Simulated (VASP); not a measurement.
# ZrIr2 (Fd-3m) in VASP: single point with PBEsol

Aim: the single point of ZrIr2 with PBEsol.

Everything below comes from runs of VASP 6.6.1. Logs are shortened: lines on timing, memory, paths and dates and some standing lists are left out, and cuts for length are marked.

## 1. The cell of the first run

The structure is cubic, space group Fd-3m (No. 227). The conventional cell has a = 7.346 Å, b = 7.346 Å, c = 7.346 Å, α = 90.00°, β = 90.00°, γ = 90.00°. Within 4.0 Å of Zr (site symmetry -43m) lie 12 Ir at 3.05 Å and 4 Zr at 3.18 Å. Within 3.4 Å of Ir (site symmetry -3m) lie 6 Ir at 2.60 Å and 6 Zr at 3.05 Å.

## 2. Single point, PBEsol

Input file INCAR:

```
SYSTEM = ZrIr2
PREC     = Accurate       ! precision mode
ENCUT    = 520            ! plane-wave cutoff, eV
EDIFF    = 1E-7           ! SCF threshold, eV
ISMEAR   = 0              ! smearing method
SIGMA    = 0.1            ! smearing width, eV
LREAL    = .False.        ! projectors in reciprocal space
LASPH    = .True.         ! aspherical terms in the spheres
NELM     = 100            ! most SCF steps
ALGO     = Fast           ! electronic algorithm
ISIF     = 2              ! what is computed and relaxed
LWAVE    = .False.        ! write WAVECAR
LCHARG   = .True.         ! write CHGCAR
GGA      = PS             ! functional
LELF     = .True.         ! ELF
LVHAR    = .True.       
NBANDS   = 39             ! bands
```

Input file KPOINTS:

```
regular mesh
0
Gamma
  8 8 8
  0 0 0
```

Input file POSCAR:

```
ZrIr2
1.0
    0.0000000000      3.6731677851      3.6731677851
    3.6731677851      0.0000000000      3.6731677851
    3.6731677851      3.6731677851      0.0000000000
Zr Ir
2 4
Direct
    0.5000000000      0.5000000000      0.5000000000
    0.7500000000      0.7500000000      0.7500000000
    0.1250000000      0.1250000000      0.1250000000
    0.6250000000      0.1250000000      0.1250000000
    0.1250000000      0.1250000000      0.6250000000
    0.1250000000      0.6250000000      0.1250000000
```

Potentials or basis: VASP PAW PBE potentials, release 64 (Zr_sv, Ir).

On the command line:

```sh
$ cat potpaw_PBE.64/Zr_sv/POTCAR potpaw_PBE.64/Ir/POTCAR > POTCAR
$ mpirun -np 1 vasp_std > vasp.out
```

OUTCAR:

```text
SYSTEM = ZrIr2
   PREC = Accurate
   ENCUT = 520
   EDIFF = 1E-7
   ISMEAR = 0
   LREAL = .False.
   LASPH = .True.
   NELM = 100
   ISIF = 2
   GGA = PS

 ion  position               nearest neighbor table
   1  0.500  0.500  0.500-   3 3.05   5 3.05   6 3.05   3 3.05   4 3.05   5 3.05   3 3.05   4 3.05
                             6 3.05   4 3.05   5 3.05   6 3.05   2 3.18   2 3.18   2 3.18   2 3.18
   2  0.750  0.750  0.750-   4 3.05   5 3.05   6 3.05   3 3.05   4 3.05   6 3.05   3 3.05   4 3.05
                             5 3.05   3 3.05   5 3.05   6 3.05   1 3.18   1 3.18   1 3.18   1 3.18
   3  0.125  0.125  0.125-   4 2.60   5 2.60   6 2.60   5 2.60   6 2.60   4 2.60   1 3.05   2 3.05
                             1 3.05   2 3.05   1 3.05   2 3.05
   4  0.625  0.125  0.125-   3 2.60   5 2.60   6 2.60   3 2.60   5 2.60   6 2.60   2 3.05   1 3.05
                             1 3.05   2 3.05   2 3.05   1 3.05
   5  0.125  0.125  0.625-   3 2.60   3 2.60   4 2.60   6 2.60   6 2.60   4 2.60   1 3.05   2 3.05
                             1 3.05   2 3.05   1 3.05   2 3.05
   6  0.125  0.625  0.125-   3 2.60   5 2.60   3 2.60   4 2.60   5 2.60   4 2.60   2 3.05   1 3.05
                             2 3.05   2 3.05   1 3.05   1 3.05

  LATTYP: Found a face centered cubic cell.
 ALAT       =     7.3463355702

  Lattice vectors:

 A1 = (   0.0000000000,   3.6731677851,   3.6731677851)
 A2 = (   3.6731677851,   0.0000000000,   3.6731677851)
 A3 = (   3.6731677851,   3.6731677851,   0.0000000000)

Analysis of symmetry for initial positions (statically):
=====================================================================
 Subroutine PRICEL returns:
 Original cell was already a primitive cell.

 Routine SETGRP: Setting up the symmetry group for a
 face centered cubic supercell.

 Subroutine GETGRP returns: Found 48 space group operations
 (whereof 24 operations were pure point group operations)
 out of a pool of 48 trial point group operations.

The static configuration has the point symmetry T_d .
 The point group associated with its full space group is O_h .

Analysis of symmetry for dynamics (positions and initial velocities):
=====================================================================
 Subroutine PRICEL returns:
 Original cell was already a primitive cell.

 Routine SETGRP: Setting up the symmetry group for a
 face centered cubic supercell.

 Subroutine GETGRP returns: Found 48 space group operations
 (whereof 24 operations were pure point group operations)
 out of a pool of 48 trial point group operations.

The dynamic configuration has the point symmetry T_d .
 The point group associated with its full space group is O_h .
[... 113 lines left out ...]
   ISIF   =      2    stress and relaxation
   ISYM   =      2    0-nonsym 1-usesym 2-fastsym
   POTIM  = 0.5000    time-step for ionic-motion
   TEBEG  =    0.0;   TEEND  =   0.0 temperature during run
   PSTRESS=    0.0 pullay stress
   NELECT =      60.0000    total number of electrons
   NUPDOWN=      -1.0000    fix difference up-down
   EMIN   =  10.00;   EMAX   =-10.00  energy-range for DOS
   EFERMI =   0.00;   METHOD = LEGACY
   ISMEAR =     0;   SIGMA  =   0.10  broadening in eV -4-tet -1-fermi 0-gaus
   EFERMI_NEDOS =   21; number of points for ismear=-14 and -15
   IALGO  =     68    algorithm
   IMIX   =      4    mixing-type and parameters
     AMIX     =   0.40;   BMIX     =  1.00
     AMIX_MAG =   1.60;   BMIX_MAG =  1.00
  volume/ion in A,a.u.               =      16.52       111.48
  Fermi-wavevector in a.u.,A,eV,Ry     =   1.384866  2.617018 26.093993  1.917854
  Thomas-Fermi vector in A             =   2.509330
   LORBIT       =      0    0 simple, 1 ext, 2 COOP (PROOUT), +10 PAW based schemes
   GGA     = PS    functional components
   LHFCALC =     F    Hartree Fock is set to
   AEXX    =    0.0000 exact exchange contribution
   IVDW    =     0    specifies the selected vdW correction
   LEPSILON=     F    determine dielectric tensor
   LRPA    =     F    only Hartree local field effects (RPA)
 non-spin polarized calculation
 RMM-DIIS sequential band-by-band and
 Gauss-broadening in eV      SIGMA  =   0.10
  energy-cutoff  :      520.00
  volume of cell :       99.12
 maximum number of plane-waves:      2698
   NGX = 19   NGY = 19   NGZ = 19

 number of electron      60.0000003 magnetization

 Free energy of the ion-electron system (eV)
  ---------------------------------------------------
  ext. energy  EPLUGINS =         0.00000000
  ---------------------------------------------------
  free energy    TOTEN  =       -61.59020148 eV

  energy without entropy =      -61.55543306  energy(sigma->0) =      -61.57281727

 E-fermi :  10.0986     XC(G=0): -13.0414

 val. band max:       10.0951565251   @ k =  -0.3750   0.3750   0.1250
 cond. band min:      10.1167232385   @ k =   0.5000   0.3750   0.1250
 fundamental gap:      0.0215667134
 Fermi energy:        10.0985568294

 k-point     1 :       0.0000    0.0000    0.0000
  band No.  band energies     occupation
      1     -39.0958      2.00000
      2     -38.9923      2.00000
      3     -17.2643      2.00000
      4     -17.2643      2.00000
      5     -17.2643      2.00000
      6     -16.9692      2.00000
[... 997 lines left out ...]
     38      12.7358      0.00000
     39      13.4271      0.00000

 [... further k-points ...]

------------------------ aborting loop because EDIFF is reached ----------------------------------------

  FORCE on cell =-STRESS in cart. coord.  units (eV):
  Direction    XX          YY          ZZ          XY          YZ          ZX
  --------------------------------------------------------------------------------------
  -------------------------------------------------------------------------------------
  Total        0.2488918      0.2488918      0.2488918     -0.0000000     -0.0000000      0.0000000
  in kB        4.0231743      4.0231743      4.0231743     -0.0000000     -0.0000000      0.0000000
  external PRESSURE =       4.0231743 kB  Pullay stress =       0.0000000 kB

 VOLUME and BASIS-vectors are now :
 -----------------------------------------------------------------------------
  energy-cutoff  :      520.00
  volume of cell :       99.12
      direct lattice vectors                 reciprocal lattice vectors
     0.000000000  3.673167785  3.673167785    -0.136122287  0.136122287  0.136122287
     3.673167785  0.000000000  3.673167785     0.136122287 -0.136122287  0.136122287
     3.673167785  3.673167785  0.000000000     0.136122287  0.136122287 -0.136122287

 POSITION                                       TOTAL-FORCE (eV/Angst)
 -----------------------------------------------------------------------------------
      3.67317      3.67317      3.67317        -0.000000     -0.000000     -0.000000
      5.50975      5.50975      5.50975         0.000000      0.000000      0.000000
      0.91829      0.91829      0.91829         0.000000     -0.000000      0.000000
      0.91829      2.75488      2.75488         0.000000     -0.000000      0.000000
      2.75488      2.75488      0.91829         0.000000     -0.000000      0.000000
      2.75488      0.91829      2.75488         0.000000     -0.000000      0.000000
 -----------------------------------------------------------------------------------
    total drift:                               -0.000000     -0.000000      0.000000

  FREE ENERGIE OF THE ION-ELECTRON SYSTEM (eV)
  ---------------------------------------------------
  free  energy   TOTEN  =       -61.5902014842 eV

  energy  without entropy=      -61.5554330565  energy(sigma->0) =      -61.57281727
```

stdout:

```text
POSCAR found type information on POSCAR ZrIr
[... 30 lines left out ...]
 num prob  num prob  num prob  num prob  num prob  num prob RMM:  25    -0.615901984428E+02   -0.59781E-06   -0.59429E-06  2515   0.748
```

Wall time 12 min (1 thread of Intel Xeon 8259CL, shared host); peak memory 0.3 GiB.

What came out:

| Quantity | Value |
| --- | --- |
| Free energy | -61.5902 eV |
| Pressure | 0.4 GPa |
| Band gap on the k mesh | zero (bands 30 and 31 overlap by 1.20 eV) |

Caveat: the PAW data sets were made with another functional, which shifts forces and pressure a little; spin-orbit coupling is left out, which moves the levels of the heavy elements.

The gap in the log of VASP goes by the Fermi energy; the results here count the filled bands.